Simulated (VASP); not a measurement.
# NaIn (Fd-3m) in VASP: single point with r2SCAN

Aim: the single point of NaIn with r2SCAN.

All numbers are computed with VASP 6.6.1; they aren't measurements. Logs are shortened: lines on timing, memory, paths and dates and some standing lists are left out, and cuts for length are marked.

### 1 The structure

The structure is cubic, space group Fd-3m (No. 227). Conventional cell: a = 7.316 Å, b = 7.316 Å, c = 7.316 Å, α = 90.00°, β = 90.00°, γ = 90.00°. Na (site symmetry -43m) has 4 Na at 3.17 Å and 4 In at 3.17 Å as nearest neighbours. In (site symmetry -43m) has 4 In at 3.17 Å and 4 Na at 3.17 Å as nearest neighbours.

The cell comes from a database or a generator and needn't be the stable form of this composition.

### 2 Single point, r2SCAN

Contents of POSCAR:

```
NaIn
1.0
    0.0000000000      3.6579635171      3.6579635171
    3.6579635171      0.0000000000      3.6579635171
    3.6579635171      3.6579635171      0.0000000000
Na In
2 2
Direct
    0.0000000000      0.0000000000      0.0000000000
    0.2500000000      0.2500000000      0.2500000000
    0.5000000000      0.5000000000      0.5000000000
    0.7500000000      0.7500000000      0.7500000000
```

Contents of INCAR.step1:

```
ALGO = Normal
EDIFF = 1E-4
ENCUT = 520
GGA = PE
ISMEAR = -1
LASPH = True
LCHARG = False
LREAL = False
LWAVE = True
NBANDS = 28
NELM = 100
PREC = Accurate
SIGMA = 0.05
```

Contents of INCAR.step2:

```
ALGO = Normal
EDIFF = 1E-6
ENCUT = 520
ISIF = 2
ISMEAR = -1
ISTART = 1
LASPH = True
LCHARG = False
LMIXTAU = True
LREAL = False
LWAVE = False
METAGGA = R2SCAN
NBANDS = 28
NELM = 100
PREC = Accurate
SIGMA = 0.05
```

Contents of KPOINTS:

```
k-points
0
Gamma
  9 9 9
```

Potentials or basis: VASP PAW PBE potentials, release 64 (Na_pv, In_d).

Run with:

```sh
$ cat potpaw_PBE.64/Na_pv/POTCAR potpaw_PBE.64/In_d/POTCAR > POTCAR
$ cp INCAR.step1 INCAR
$ mpirun -np 1 vasp_std > vasp.out
$ cp INCAR.step2 INCAR
$ mpirun -np 1 vasp_std > vasp.out
```

OUTCAR:

```text
EDIFF = 1E-6
   ENCUT = 520
   ISIF = 2
   ISMEAR = -1
   ISTART = 1
   LASPH = True
   LREAL = False
   METAGGA = R2SCAN
   NELM = 100
   PREC = Accurate

 ion  position               nearest neighbor table
   1  0.000  0.000  0.000-   4 3.17   4 3.17   4 3.17   4 3.17
   2  0.250  0.250  0.250-   3 3.17   3 3.17   3 3.17   3 3.17
   3  0.500  0.500  0.500-   2 3.17   2 3.17   2 3.17   2 3.17   4 3.17   4 3.17   4 3.17   4 3.17

   4  0.750  0.750  0.750-   3 3.17   3 3.17   3 3.17   1 3.17   3 3.17   1 3.17   1 3.17   1 3.17

  LATTYP: Found a face centered cubic cell.
 ALAT       =     7.3159270342

  Lattice vectors:

 A1 = (   0.0000000000,   3.6579635171,   3.6579635171)
 A2 = (   3.6579635171,   0.0000000000,   3.6579635171)
 A3 = (   3.6579635171,   3.6579635171,   0.0000000000)

Analysis of symmetry for initial positions (statically):
=====================================================================
 Subroutine PRICEL returns:
 Original cell was already a primitive cell.

 Routine SETGRP: Setting up the symmetry group for a
 face centered cubic supercell.

 Subroutine GETGRP returns: Found 48 space group operations
 (whereof 24 operations were pure point group operations)
 out of a pool of 48 trial point group operations.

The static configuration has the point symmetry T_d .
 The point group associated with its full space group is O_h .

Analysis of symmetry for dynamics (positions and initial velocities):
=====================================================================
 Subroutine PRICEL returns:
 Original cell was already a primitive cell.

 Routine SETGRP: Setting up the symmetry group for a
 face centered cubic supercell.

 Subroutine GETGRP returns: Found 48 space group operations
 (whereof 24 operations were pure point group operations)
 out of a pool of 48 trial point group operations.

The dynamic configuration has the point symmetry T_d .
 The point group associated with its full space group is O_h .

 Subroutine INISYM returns: Found 48 space group operations
 (whereof 24 operations are pure point group operations),
 and found     1 'primitive' translations

----------------------------------------------------------------------------------------

                                     Primitive cell

  volume of cell :      97.8922

  direct lattice vectors                    reciprocal lattice vectors
     0.000000000  3.657963517  3.657963517    -0.136688077  0.136688077  0.136688077
     3.657963517  0.000000000  3.657963517     0.136688077 -0.136688077  0.136688077
     3.657963517  3.657963517  0.000000000     0.136688077  0.136688077 -0.136688077

  length of vectors
     5.173141617  5.173141617  5.173141617     0.236750695  0.236750695  0.236750695

  position of ions in fractional coordinates (direct lattice)
     0.000000000  0.000000000  0.000000000
     0.250000000  0.250000000  0.250000000
     0.500000000  0.500000000  0.500000000
     0.750000000  0.750000000  0.750000000

  ion indices of the primitive-cell ions
   primitive index   ion index
                 1           1
                 2           2
                 3           3
                 4           4

----------------------------------------------------------------------------------------

 KPOINTS: k-points

Automatic generation of k-mesh.
 Grid dimensions read from file:
 generate k-points for:    9    9    9

 Generating k-lattice:

  Cartesian coordinates                     Fractional coordinates (reciprocal lattice)
    -0.015187564  0.015187564  0.015187564     0.111111111  0.000000000  0.000000000
     0.015187564 -0.015187564  0.015187564     0.000000000  0.111111111  0.000000000
     0.015187564  0.015187564 -0.015187564     0.000000000  0.000000000  0.111111111

  Length of vectors
     0.026305633  0.026305633  0.026305633

  Shift w.r.t. Gamma in fractional coordinates (k-lattice)
     0.000000000  0.000000000  0.000000000

 Subroutine IBZKPT returns following result:
 ===========================================

 Found     35 irreducible k-points:

 Following reciprocal coordinates:
            Coordinates               Weight
  0.000000  0.000000  0.000000      1.000000
  0.111111  0.000000  0.000000      8.000000
  0.222222  0.000000  0.000000      8.000000
  0.333333  0.000000  0.000000      8.000000
  0.444444  0.000000  0.000000      8.000000
  0.111111  0.111111  0.000000      6.000000
[... 16 lines left out ...]
 -0.333333  0.333333  0.000000     12.000000
  0.444444  0.444444  0.000000      6.000000
 [... further k-points ...]
   k-points           NKPTS =     35   k-points in BZ     NKDIM =     35   number of bands    NBANDS=     28
   number of dos      NEDOS =    301   number of ions     NIONS =      4
   total plane-waves  NPLWV =  64000
   dimension x,y,z NGX =    40 NGY =   40 NGZ =   40
   dimension x,y,z NGXF=    80 NGYF=   80 NGZF=   80
   ions per type =               2   2
   NGX,Y,Z   is equivalent  to a cutoff of  12.85, 12.85, 12.85 a.u.
   NGXF,Y,Z  is equivalent  to a cutoff of  25.71, 25.71, 25.71 a.u.
 SYSTEM =  unknown system
   PREC   = accura    normal or accurate (medium, high low for compatibility)
   ISTART =      1    job   : 0-new  1-cont  2-samecut
   ICHARG =      0    charge: 1-file 2-atom 10-const
   ISPIN  =      1    spin polarized calculation?
   LNONCOLLINEAR =      F non collinear calculations
   LSORBIT =      F    spin-orbit coupling
   LASPH  =      T    aspherical Exc in radial PAW
   ENCUT  =  520.0 eV  38.22 Ry    6.18 a.u.   9.62  9.62  9.62*2*pi/ulx,y,z
   NELM   =    100;   NELMIN=  2; NELMDL=  0     # of ELM steps
   EDIFF  = 0.1E-05   stopping-criterion for ELM
   LREAL  =      F    real-space projection
[... 7 lines left out ...]
   TEBEG  =    0.0;   TEEND  =   0.0 temperature during run
   PSTRESS=    0.0 pullay stress
   NELECT =      40.0000    total number of electrons
   NUPDOWN=      -1.0000    fix difference up-down
   EMIN   =  10.00;   EMAX   =-10.00  energy-range for DOS
   EFERMI =   0.00;   METHOD = LEGACY
   ISMEAR =    -1;   SIGMA  =   0.05  broadening in eV -4-tet -1-fermi 0-gaus
   EFERMI_NEDOS =   21; number of points for ismear=-14 and -15
   IALGO  =     38    algorithm
   IMIX   =      4    mixing-type and parameters
     AMIX     =   0.40;   BMIX     =  1.00
     AMIX_MAG =   1.60;   BMIX_MAG =  1.00
  volume/ion in A,a.u.               =      24.47       165.15
  Fermi-wavevector in a.u.,A,eV,Ry     =   1.214821  2.295678 20.079328  1.475789
  Thomas-Fermi vector in A             =   2.350228
   LORBIT       =      0    0 simple, 1 ext, 2 COOP (PROOUT), +10 PAW based schemes
   METAGGA = R2SCAN    functional components
   LHFCALC =     F    Hartree Fock is set to
   AEXX    =    0.0000 exact exchange contribution
   IVDW    =     0    specifies the selected vdW correction
   LEPSILON=     F    determine dielectric tensor
   LRPA    =     F    only Hartree local field effects (RPA)
 non-spin polarized calculation
  energy-cutoff  :      520.00
  volume of cell :       97.89
 maximum number of plane-waves:      2685
   NGX = 19   NGY = 19   NGZ = 19

 number of electron      40.0000010 magnetization

 Free energy of the ion-electron system (eV)
  ---------------------------------------------------
  ext. energy  EPLUGINS =         0.00000000
  ---------------------------------------------------
  free energy    TOTEN  =       -53.30547036 eV

  energy without entropy =      -53.30145034  energy(sigma->0) =      -53.30346035

 E-fermi :   5.1112     XC(G=0):  -9.7894

 val. band max:        5.0909808048   @ k =   0.3333   0.3333   0.0000
 cond. band min:       5.1764992637   @ k =  -0.4444   0.4444   0.0000
 fundamental gap:      0.0855184588
 Fermi energy:         5.1112124854

 k-point     1 :       0.0000    0.0000    0.0000
  band No.  band energies     occupation
      1     -21.2004      2.00000
      2     -21.2000      2.00000
      3     -21.2000      2.00000
      4     -21.1577      2.00000
      5     -21.1573      2.00000
      6     -21.1573      2.00000
[... 20 lines left out ...]
     27      10.5245      0.00000
     28      10.5250      0.00000

 k-point     2 :       0.1111    0.0000    0.0000
  band No.  band energies     occupation
      1     -21.2011      2.00000
      2     -21.2008      2.00000
      3     -21.2002      2.00000
      4     -21.1575      2.00000
      5     -21.1569      2.00000
      6     -21.1566      2.00000
[... 20 lines left out ...]
     27       9.7041      0.00000
     28      10.4315      0.00000

 k-point     3 :       0.2222    0.0000    0.0000
  band No.  band energies     occupation
      1     -21.2029      2.00000
      2     -21.2025      2.00000
      3     -21.2006      2.00000
      4     -21.1577      2.00000
      5     -21.1553      2.00000
      6     -21.1549      2.00000
[... 20 lines left out ...]
     27       9.7261      0.00000
     28      11.3321      0.00000

 k-point     4 :       0.3333    0.0000    0.0000
  band No.  band energies     occupation
      1     -21.2047      2.00000
      2     -21.2044      2.00000
      3     -21.2012      2.00000
      4     -21.1579      2.00000
      5     -21.1535      2.00000
      6     -21.1532      2.00000
[... 578 lines left out ...]
     27      12.7239      0.00000
     28      13.8555      0.00000

 k-point    23 :      -0.3333    0.3333    0.0000
  band No.  band energies     occupation
      1     -21.2126      2.00000
      2     -21.2087      2.00000
      3     -21.1882      2.00000
      4     -21.1706      2.00000
      5     -21.1496      2.00000
      6     -21.1463      2.00000
[... 20 lines left out ...]
     27      12.5056      0.00000
     28      13.7528      0.00000

 k-point    24 :       0.4444    0.4444    0.0000
  band No.  band energies     occupation
      1     -21.2112      2.00000
      2     -21.2110      2.00000
      3     -21.1835      2.00000
      4     -21.1762      2.00000
      5     -21.1472      2.00000
      6     -21.1469      2.00000
[... 20 lines left out ...]
     27      13.1576      0.00000
     28      13.1578      0.00000

 [... further k-points ...]

------------------------ aborting loop because EDIFF is reached ----------------------------------------

  FORCE on cell =-STRESS in cart. coord.  units (eV):
  Direction    XX          YY          ZZ          XY          YZ          ZX
  --------------------------------------------------------------------------------------
  -------------------------------------------------------------------------------------
  Total       -0.0265400     -0.0265400     -0.0265400     -0.0000000     -0.0000000     -0.0000000
  in kB       -0.4343728     -0.4343728     -0.4343728     -0.0000000     -0.0000000     -0.0000000
  external PRESSURE =      -0.4343728 kB  Pullay stress =       0.0000000 kB

 VOLUME and BASIS-vectors are now :
 -----------------------------------------------------------------------------
  energy-cutoff  :      520.00
  volume of cell :       97.89
      direct lattice vectors                 reciprocal lattice vectors
     0.000000000  3.657963517  3.657963517    -0.136688077  0.136688077  0.136688077
     3.657963517  0.000000000  3.657963517     0.136688077 -0.136688077  0.136688077
     3.657963517  3.657963517  0.000000000     0.136688077  0.136688077 -0.136688077

 POSITION                                       TOTAL-FORCE (eV/Angst)
 -----------------------------------------------------------------------------------
      0.00000      0.00000      0.00000         0.000000      0.000000      0.000000
      1.82898      1.82898      1.82898         0.000000     -0.000000     -0.000000
      3.65796      3.65796      3.65796         0.000000      0.000000      0.000000
      5.48695      5.48695      5.48695        -0.000000     -0.000000     -0.000000
 -----------------------------------------------------------------------------------
    total drift:                               -0.000000     -0.000000      0.000000

  FREE ENERGIE OF THE ION-ELECTRON SYSTEM (eV)
  ---------------------------------------------------
  free  energy   TOTEN  =       -53.3054703627 eV

  energy  without entropy=      -53.3014503371  energy(sigma->0) =      -53.30346035
```

Run time: 3.2 min. Hardware: 1 thread of AMD EPYC 9R45 (Zen 5), shared host; peak memory 0.26 GiB.

Results:

- Free energy: -53.3055 eV
- Pressure: 0.0 GPa
- Band gap on the k mesh: none (metal or under the smearing width)

Caveat: the PAW data sets were made with another functional, which shifts forces and pressure a little.
